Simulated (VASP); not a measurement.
# Li3ClO in VASP: further runs

The runs below take Li3ClO through single point, with PBEsol.

Everything below comes from runs of VASP 6.6.1. Logs are shortened: lines on timing, memory, paths and dates and some standing lists are left out, and cuts for length are marked.

### Step 1. The cell of the first run

It takes space group Pm-3m (No. 221, cubic). The conventional cell has a = 3.908 Å, b = 3.908 Å, c = 3.908 Å, α = 90.00°, β = 90.00°, γ = 90.00°. Li (site symmetry 4/mmm) has 2 O at 1.95 Å within 2.6 Å. Within 3.6 Å of Cl (site symmetry m-3m) lie 12 Li at 2.76 Å and 8 O at 3.38 Å. O (site symmetry m-3m) has 6 Li at 1.95 Å within 2.6 Å.

### Step 2. Single point, PBEsol

Input file INCAR:

```
SYSTEM = Li3ClO
PREC = Accurate
ENCUT = 520
EDIFF = 1E-6
ISMEAR = -1
SIGMA = 0.05
LREAL = .FALSE.
LASPH = .TRUE.
NELM = 100
ALGO = Normal
ISIF = 2
LWAVE = .FALSE.
LCHARG = .FALSE.
GGA = PS
NBANDS = 19
```

Input file KPOINTS:

```
Automatic mesh
0
G
  5 5 5
  0 0 0
```

Input file POSCAR:

```
Li3ClO
1.0
    3.9083370000      0.0000000000      0.0000000000
    0.0000000000      3.9083370000      0.0000000000
    0.0000000000      0.0000000000      3.9083370000
Li Cl O
3 1 1
Direct
    0.0000000000      0.5000000000      0.5000000000
    0.5000000000      0.0000000000      0.5000000000
    0.5000000000      0.5000000000      0.0000000000
    0.0000000000      0.0000000000      0.0000000000
    0.5000000000      0.5000000000      0.5000000000
```

Potentials or basis: VASP PAW PBE potentials, release 64 (Li_sv, Cl, O).

Launch:

```bash
$ cat potpaw_PBE.64/Li_sv/POTCAR potpaw_PBE.64/Cl/POTCAR potpaw_PBE.64/O/POTCAR > POTCAR
$ mpirun -np 1 vasp_std > vasp.out
```

OUTCAR:

```text
SYSTEM = Li3ClO
   PREC = Accurate
   ENCUT = 520
   EDIFF = 1E-6
   ISMEAR = -1
   LREAL = .FALSE.
   LASPH = .TRUE.
   NELM = 100
   ISIF = 2
   GGA = PS

 ion  position               nearest neighbor table
   1  0.000  0.500  0.500-   5 1.95   5 1.95
   2  0.500  0.000  0.500-   5 1.95   5 1.95
   3  0.500  0.500  0.000-   5 1.95   5 1.95
   4  0.000  0.000  0.000-
   5  0.500  0.500  0.500-   1 1.95   2 1.95   3 1.95   3 1.95   2 1.95   1 1.95

  LATTYP: Found a simple cubic cell.
 ALAT       =     3.9083370000

  Lattice vectors:

 A1 = (   3.9083370000,   0.0000000000,   0.0000000000)
 A2 = (   0.0000000000,   3.9083370000,   0.0000000000)
 A3 = (   0.0000000000,   0.0000000000,   3.9083370000)

Analysis of symmetry for initial positions (statically):
=====================================================================
 Subroutine PRICEL returns:
 Original cell was already a primitive cell.

 Routine SETGRP: Setting up the symmetry group for a
 simple cubic supercell.

 Subroutine GETGRP returns: Found 48 space group operations
 (whereof 48 operations were pure point group operations)
 out of a pool of 48 trial point group operations.

The static configuration has the point symmetry O_h .

Analysis of symmetry for dynamics (positions and initial velocities):
=====================================================================
 Subroutine PRICEL returns:
 Original cell was already a primitive cell.

 Routine SETGRP: Setting up the symmetry group for a
 simple cubic supercell.

 Subroutine GETGRP returns: Found 48 space group operations
 (whereof 48 operations were pure point group operations)
 out of a pool of 48 trial point group operations.

The dynamic configuration has the point symmetry O_h .

 Subroutine INISYM returns: Found 48 space group operations
 (whereof 48 operations are pure point group operations),
 and found     1 'primitive' translations

----------------------------------------------------------------------------------------

                                     Primitive cell

  volume of cell :      59.7002

  direct lattice vectors                    reciprocal lattice vectors
     3.908337000  0.000000000  0.000000000     0.255863299  0.000000000  0.000000000
     0.000000000  3.908337000  0.000000000     0.000000000  0.255863299  0.000000000
     0.000000000  0.000000000  3.908337000     0.000000000  0.000000000  0.255863299

  length of vectors
     3.908337000  3.908337000  3.908337000     0.255863299  0.255863299  0.255863299

  position of ions in fractional coordinates (direct lattice)
     0.000000000  0.500000000  0.500000000
     0.500000000  0.000000000  0.500000000
     0.500000000  0.500000000  0.000000000
     0.000000000  0.000000000  0.000000000
     0.500000000  0.500000000  0.500000000

  ion indices of the primitive-cell ions
   primitive index   ion index
                 1           1
                 2           2
                 3           3
                 4           4
                 5           5

----------------------------------------------------------------------------------------

 KPOINTS: Automatic mesh

Automatic generation of k-mesh.
 Grid dimensions read from file:
 generate k-points for:    5    5    5

 Generating k-lattice:

  Cartesian coordinates                     Fractional coordinates (reciprocal lattice)
     0.051172660  0.000000000  0.000000000     0.200000000  0.000000000  0.000000000
     0.000000000  0.051172660  0.000000000     0.000000000  0.200000000  0.000000000
     0.000000000  0.000000000  0.051172660     0.000000000  0.000000000  0.200000000

  Length of vectors
     0.051172660  0.051172660  0.051172660

  Shift w.r.t. Gamma in fractional coordinates (k-lattice)
     0.000000000  0.000000000  0.000000000

 Subroutine IBZKPT returns following result:
 ===========================================

 Found     10 irreducible k-points:

 Following reciprocal coordinates:
            Coordinates               Weight
  0.000000  0.000000  0.000000      1.000000
  0.200000  0.000000  0.000000      6.000000
  0.400000  0.000000  0.000000      6.000000
  0.200000  0.200000  0.000000     12.000000
  0.400000  0.200000  0.000000     24.000000
  0.400000  0.400000  0.000000     12.000000
  0.200000  0.200000  0.200000      8.000000
  0.400000  0.200000  0.200000     24.000000
  0.400000  0.400000  0.200000     24.000000
  0.400000  0.400000  0.400000      8.000000
   k-points           NKPTS =     10   k-points in BZ     NKDIM =     10   number of bands    NBANDS=     19
   number of dos      NEDOS =    301   number of ions     NIONS =      5
   total plane-waves  NPLWV =  27000
   dimension x,y,z NGX =    30 NGY =   30 NGZ =   30
   dimension x,y,z NGXF=    60 NGYF=   60 NGZF=   60
   ions per type =               3   1   1
   NGX,Y,Z   is equivalent  to a cutoff of  12.76, 12.76, 12.76 a.u.
   NGXF,Y,Z  is equivalent  to a cutoff of  25.52, 25.52, 25.52 a.u.
 SYSTEM =  Li3ClO
   PREC   = accura    normal or accurate (medium, high low for compatibility)
   ISTART =      0    job   : 0-new  1-cont  2-samecut
   ICHARG =      2    charge: 1-file 2-atom 10-const
   ISPIN  =      1    spin polarized calculation?
   LNONCOLLINEAR =      F non collinear calculations
   LSORBIT =      F    spin-orbit coupling
   LASPH  =      T    aspherical Exc in radial PAW
   ENCUT  =  520.0 eV  38.22 Ry    6.18 a.u.   7.27  7.27  7.27*2*pi/ulx,y,z
   NELM   =    100;   NELMIN=  2; NELMDL= -5     # of ELM steps
   EDIFF  = 0.1E-05   stopping-criterion for ELM
   LREAL  =      F    real-space projection
   EDIFFG = 0.1E-04   stopping-criterion for IOM
   NSW    =      0    number of steps for IOM
   IBRION =     -1    ionic relax: 0-MD 1-quasi-New 2-CG
   NFREE  =      0    steps in history (QN), initial steepest desc. (CG)
   ISIF   =      2    stress and relaxation
   ISYM   =      2    0-nonsym 1-usesym 2-fastsym
   POTIM  = 0.5000    time-step for ionic-motion
   TEBEG  =    0.0;   TEEND  =   0.0 temperature during run
   PSTRESS=    0.0 pullay stress
   NELECT =      22.0000    total number of electrons
   NUPDOWN=      -1.0000    fix difference up-down
   EMIN   =  10.00;   EMAX   =-10.00  energy-range for DOS
   EFERMI =   0.00;   METHOD = LEGACY
   ISMEAR =    -1;   SIGMA  =   0.05  broadening in eV -4-tet -1-fermi 0-gaus
   EFERMI_NEDOS =   21; number of points for ismear=-14 and -15
   IALGO  =     38    algorithm
   IMIX   =      4    mixing-type and parameters
     AMIX     =   0.40;   BMIX     =  1.00
     AMIX_MAG =   1.60;   BMIX_MAG =  1.00
  volume/ion in A,a.u.               =      11.94        80.58
  Fermi-wavevector in a.u.,A,eV,Ry     =   1.173700  2.217971 18.742996  1.377571
  Thomas-Fermi vector in A             =   2.310109
   LORBIT       =      0    0 simple, 1 ext, 2 COOP (PROOUT), +10 PAW based schemes
   GGA     = PS    functional components
   LHFCALC =     F    Hartree Fock is set to
   AEXX    =    0.0000 exact exchange contribution
   IVDW    =     0    specifies the selected vdW correction
   LEPSILON=     F    determine dielectric tensor
   LRPA    =     F    only Hartree local field effects (RPA)
 non-spin polarized calculation
  energy-cutoff  :      520.00
  volume of cell :       59.70
 maximum number of plane-waves:      1611
 NGX is ok and might be reduce to    30
   NGX = 15   NGY = 15   NGZ = 15

 number of electron      21.9999974 magnetization

 Free energy of the ion-electron system (eV)
  ---------------------------------------------------
  ext. energy  EPLUGINS =         0.00000000
  ---------------------------------------------------
  free energy    TOTEN  =       -22.30043522 eV

  energy without entropy =      -22.30043522  energy(sigma->0) =      -22.30043522

 E-fermi :   2.7270     XC(G=0):  -9.2678

 val. band max:        1.5729123225   @ k =   0.4000   0.4000   0.0000
 cond. band min:       6.2381391899   @ k =   0.0000   0.0000   0.0000
 fundamental gap:      4.6652268674
 Fermi energy:         2.7269825093

 k-point     1 :       0.0000    0.0000    0.0000
  band No.  band energies     occupation
      1     -41.2152      2.00000
      2     -41.1456      2.00000
      3     -41.1456      2.00000
      4     -13.4048      2.00000
      5     -12.5338      2.00000
      6      -1.3519      2.00000
[... 11 lines left out ...]
     18      13.7136      0.00000
     19      13.7136      0.00000

 k-point     2 :       0.2000    0.0000    0.0000
  band No.  band energies     occupation
      1     -41.2090      2.00000
      2     -41.1513      2.00000
      3     -41.1457      2.00000
      4     -13.3340      2.00000
      5     -12.6139      2.00000
      6      -1.5328      2.00000
[... 11 lines left out ...]
     18      13.1160      0.00000
     19      13.1160      0.00000

 k-point     3 :       0.4000    0.0000    0.0000
  band No.  band energies     occupation
      1     -41.1953      2.00000
      2     -41.1643      2.00000
      3     -41.1455      2.00000
      4     -13.1688      2.00000
      5     -12.7929      2.00000
      6      -1.8490      2.00000
[... 11 lines left out ...]
     18      12.5818      0.00000
     19      13.8250      0.00000

 k-point     4 :       0.2000    0.2000    0.0000
  band No.  band energies     occupation
      1     -41.2034      2.00000
      2     -41.1533      2.00000
      3     -41.1487      2.00000
      4     -13.2795      2.00000
      5     -12.6671      2.00000
      6      -1.7162      2.00000
[... 99 lines left out ...]
     18      13.9563      0.00000
     19      14.9018      0.00000

 k-point     9 :       0.4000    0.4000    0.2000
  band No.  band energies     occupation
      1     -41.1770      2.00000
      2     -41.1653      2.00000
      3     -41.1606      2.00000
      4     -13.1959      2.00000
      5     -12.6932      2.00000
      6      -2.1169      2.00000
[... 11 lines left out ...]
     18      15.1427      0.00000
     19      15.6837      0.00000

 k-point    10 :       0.4000    0.4000    0.4000
  band No.  band energies     occupation
      1     -41.1717      2.00000
      2     -41.1650      2.00000
      3     -41.1650      2.00000
      4     -13.2312      2.00000
      5     -12.6193      2.00000
      6      -1.9512      2.00000
[... 11 lines left out ...]
     18      13.6428      0.00000
     19      16.5737      0.00000

------------------------ aborting loop because EDIFF is reached ----------------------------------------

  FORCE on cell =-STRESS in cart. coord.  units (eV):
  Direction    XX          YY          ZZ          XY          YZ          ZX
  --------------------------------------------------------------------------------------
  -------------------------------------------------------------------------------------
  Total       -0.9800820     -0.9800820     -0.9800820     -0.0000000     -0.0000000     -0.0000000
  in kB      -26.3024977    -26.3024977    -26.3024977     -0.0000000     -0.0000000     -0.0000000
  external PRESSURE =     -26.3024977 kB  Pullay stress =       0.0000000 kB

 VOLUME and BASIS-vectors are now :
 -----------------------------------------------------------------------------
  energy-cutoff  :      520.00
  volume of cell :       59.70
      direct lattice vectors                 reciprocal lattice vectors
     3.908337000  0.000000000  0.000000000     0.255863299  0.000000000  0.000000000
     0.000000000  3.908337000  0.000000000     0.000000000  0.255863299  0.000000000
     0.000000000  0.000000000  3.908337000     0.000000000  0.000000000  0.255863299

 POSITION                                       TOTAL-FORCE (eV/Angst)
 -----------------------------------------------------------------------------------
      0.00000      1.95417      1.95417         0.000000      0.000000      0.000000
      1.95417      0.00000      1.95417         0.000000      0.000000      0.000000
      1.95417      1.95417      0.00000         0.000000      0.000000      0.000000
      0.00000      0.00000      0.00000         0.000000      0.000000      0.000000
      1.95417      1.95417      1.95417         0.000000      0.000000      0.000000
 -----------------------------------------------------------------------------------
    total drift:                                0.000000      0.000000      0.000000

  FREE ENERGIE OF THE ION-ELECTRON SYSTEM (eV)
  ---------------------------------------------------
  free  energy   TOTEN  =       -22.3004352185 eV

  energy  without entropy=      -22.3004352185  energy(sigma->0) =      -22.30043522
```

Wall time 10 s (1 thread of Intel Xeon Platinum 8375C at 2.90GHz (Ice Lake), shared host); peak memory 0.16 GiB.

Results:

```
Free energy            : -22.3004 eV
Band gap on the k mesh : 4.67 eV (least direct gap 5.00 eV)
```

Caveat: the cutoff is under 1.25 times the usual one of these potentials, so pressure, stress and relaxed cells hold a basis-set (Pulay) error; the PAW data sets were made with another functional, which shifts forces and pressure a little; an odd mesh through Γ misses points on the zone boundary, where band edges can lie.

### Step 3. Single point, PBEsol

Input file INCAR:

```
SYSTEM = Li3ClO
PREC = Accurate ; ENCUT = 520
EDIFF = 1E-6 ; ISMEAR = -1
SIGMA = 0.05 ; LREAL = .FALSE.
LASPH = .TRUE. ; NELM = 100
ALGO = Normal ; ISIF = 2
LWAVE = .FALSE. ; LCHARG = .FALSE.
GGA = PS ; NBANDS = 19
```

KPOINTS is that of step 2.

POSCAR: that of step 2 with these lines changed.

```diff
@@ -2,5 +2,5 @@
 1.0
-    3.9083370000      0.0000000000      0.0000000000
-    0.0000000000      3.9083370000      0.0000000000
-    0.0000000000      0.0000000000      3.9083370000
+    3.8692536300      0.0000000000      0.0000000000
+    0.0000000000      3.8692536300      0.0000000000
+    0.0000000000      0.0000000000      3.9876920722
 Li Cl O
```

Potentials or basis: VASP PAW PBE potentials, release 64 (Li_sv, Cl, O).

Launch:

```bash
$ cat potpaw_PBE.64/Li_sv/POTCAR potpaw_PBE.64/Cl/POTCAR potpaw_PBE.64/O/POTCAR > POTCAR
$ mpirun -np 1 vasp_std > vasp.out
```

Wall time 17 s (1 thread of Intel Xeon Platinum 8375C at 2.90GHz (Ice Lake), shared host); peak memory 0.16 GiB.

Results (log left out):

```
Free energy            : -22.2942 eV
Band gap on the k mesh : 4.66 eV (least direct gap 4.90 eV)
```

Levels at points of the mesh, in eV from the valence-band top:
```tsv
k point	band 7	band 8	band 9	band 10	band 11	band 12	band 13	band 14	band 15	band 16
(0.00, 0.00, 0.00)	-2.87	-2.87	-0.48	-0.48	-0.41	4.66	6.89	7.05	11.47	11.69
```

Caveat: the cutoff is under 1.25 times the usual one of these potentials, so pressure, stress and relaxed cells hold a basis-set (Pulay) error; the PAW data sets were made with another functional, which shifts forces and pressure a little; an odd mesh through Γ misses points on the zone boundary, where band edges can lie.

### Step 4. Single point, PBEsol

Input file INCAR:

```
ALGO = Normal
EDIFF = 1E-6
ENCUT = 520
GGA = PS
ISIF = 2
ISMEAR = -1
LASPH = True
LCHARG = True
LELF = True
LREAL = False
LVHAR = True
LWAVE = False
NBANDS = 19
NELM = 60
PREC = Accurate
SIGMA = 0.05
```

Input file KPOINTS:

```
k-points
0
Gamma
  5 5 5
```

POSCAR: that of step 3 with these lines changed.

```diff
@@ -2,5 +2,5 @@
 1.0
-    3.8692536300      0.0000000000      0.0000000000
-    0.0000000000      3.8692536300      0.0000000000
-    0.0000000000      0.0000000000      3.9876920722
+    3.8822814200      0.0000000000      0.0000000000
+    0.0000000000      3.8822814200      0.0000000000
+    0.0000000000      0.0000000000      3.9609739426
 Li Cl O
```

Launch:

```bash
$ cat potpaw_PBE.64/Li_sv/POTCAR potpaw_PBE.64/Cl/POTCAR potpaw_PBE.64/O/POTCAR > POTCAR
$ mpirun -np 1 vasp_std > vasp.out
```

Run time: 16 s. Hardware: 1 thread of Intel Xeon Platinum 8375C at 2.90GHz (Ice Lake), shared host; peak memory 0.17 GiB.

Results (log left out):

```
Free energy            : -22.2977 eV
Band gap on the k mesh : 4.66 eV (least direct gap 4.93 eV)
```

Levels at points of the mesh, in eV from the valence-band top:
```csv
k point,band 7,band 8,band 9,band 10,band 11,band 12,band 13,band 14,band 15,band 16
"(0.00, 0.00, 0.00)",-2.89,-2.89,-0.47,-0.47,-0.43,4.66,6.92,7.02,11.52,11.67
```

Caveat: the cutoff is under 1.25 times the usual one of these potentials, so pressure, stress and relaxed cells hold a basis-set (Pulay) error; the PAW data sets were made with another functional, which shifts forces and pressure a little; an odd mesh through Γ misses points on the zone boundary, where band edges can lie.

### Step 5. Overview

```tsv
cell	gap on the mesh (eV)
a = 3.908 Å, 5 atoms	4.67
a = 3.869, b = 3.869, c = 3.988 Å, 5 atoms	4.66
a = 3.882, b = 3.882, c = 3.961 Å, 5 atoms	4.66
```

Alike in all rows: task single point; level PBEsol; potentials or basis VASP PAW PBE potentials, release 64 (Li_sv, Cl, O); no spin polarisation; k mesh 5 × 5 × 5; cutoff (eV) 520; smearing fermi-dirac 0.05 eV.

Caveats: the cutoff is under 1.25 times the usual one of these potentials, so pressure, stress and relaxed cells hold a basis-set (Pulay) error; the PAW data sets were made with another functional, which shifts forces and pressure a little; an odd mesh through Γ misses points on the zone boundary, where band edges can lie.

Absolute energies hang on the potentials; compare differences alone.
